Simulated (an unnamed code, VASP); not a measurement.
## ZnCdO2 in VASP and in the unnamed code

```
Zn Cd O
1.0
     3.44643    0.00000    0.00000
    -1.72322    2.98470    0.00000
     0.00000    0.00000    5.70527
Zn Cd O
1 1 2
Direct
  0.00000 0.00000 0.99694
  0.66667 0.33333 0.49044
  0.66667 0.33333 0.09799
  0.00000 0.00000 0.65063
```

The cell comes from a database or a generator and needn't be the stable form of this composition.

Alike in both runs: task single point; functional LDA; k mesh 5 × 5 × 3; no spin polarisation.

|  | VASP | unnamed code |
| --- | --- | --- |
| version | VASP 6.6.1 | unnamed code |
| potentials or method | VASP PAW LDA potentials, release 64 (Zn, Cd, O) | plane waves, PAW |
| plane-wave cutoff (eV) | 520 | 450 |
| occupations | methfessel-paxton of order 1, width 0.1 eV | cold |
| valence electrons in the cell | 36 | 44 |

The unnamed code gave:

- pressure (GPa): -10.8
- largest component of the traceless stress (GPa): 0.58

Problem. Estimate VASP's values.

Solution. Pressure (GPa): -9.6; largest component of the traceless stress (GPa): 0.50.

The two sets of potentials don't hold the same shells in valence.

Caveats: the k mesh is coarse (spacing up to 0.42 Å⁻¹), so the values aren't converged.
